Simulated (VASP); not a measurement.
## NbRu: equation of state with PBEsol

The system is NbRu.

```xyz
2
Lattice="3.1840 0.0000 0.0000 0.0000 3.1840 0.0000 0.0000 0.0000 3.1840" Properties=species:S:1:pos:R:3 pbc="T T T"
Ru    1.5920    1.5920    1.5920
Nb    0.0000    0.0000    0.0000
```

```json
{
  "Program": "VASP 6.6.1",
  "Task": "equation of state",
  "Functional": "PBEsol",
  "Potentials or basis": "VASP PAW PBE potentials, release 64 (Ru_pv, Nb_sv)",
  "Cutoff": "520 eV",
  "k mesh": "8 × 8 × 8",
  "Occupations": "fermi-dirac, width 0.05 eV",
  "Spin": "no spin polarisation",
  "Ladder": "free",
  "Further INCAR settings": "ALGO = Normal; EDIFF = 1e-07; NBANDS = 20"
}
```

The equilibrium volume is 15.47 Å³/atom. The bulk modulus is 253 GPa. The pressure derivative of the bulk modulus is 4.3.

Energy against volume, from the lowest point:
```
volume (Å³/atom)  energy (meV/atom)
          15.171               4.79
          15.494               0.00
          15.817               5.75
          16.139              20.98
          16.462              44.67
          16.785              75.92
          17.108             113.96
```

All runs of the series together: 110 s on 1 thread of Intel(R) Xeon(R) Platinum 8259CL CPU @ 2.50GHz (Skylake/Cascade Lake), with other jobs on the host.

Caveat: the PAW data sets were made with another functional, which shifts forces and pressure a little.
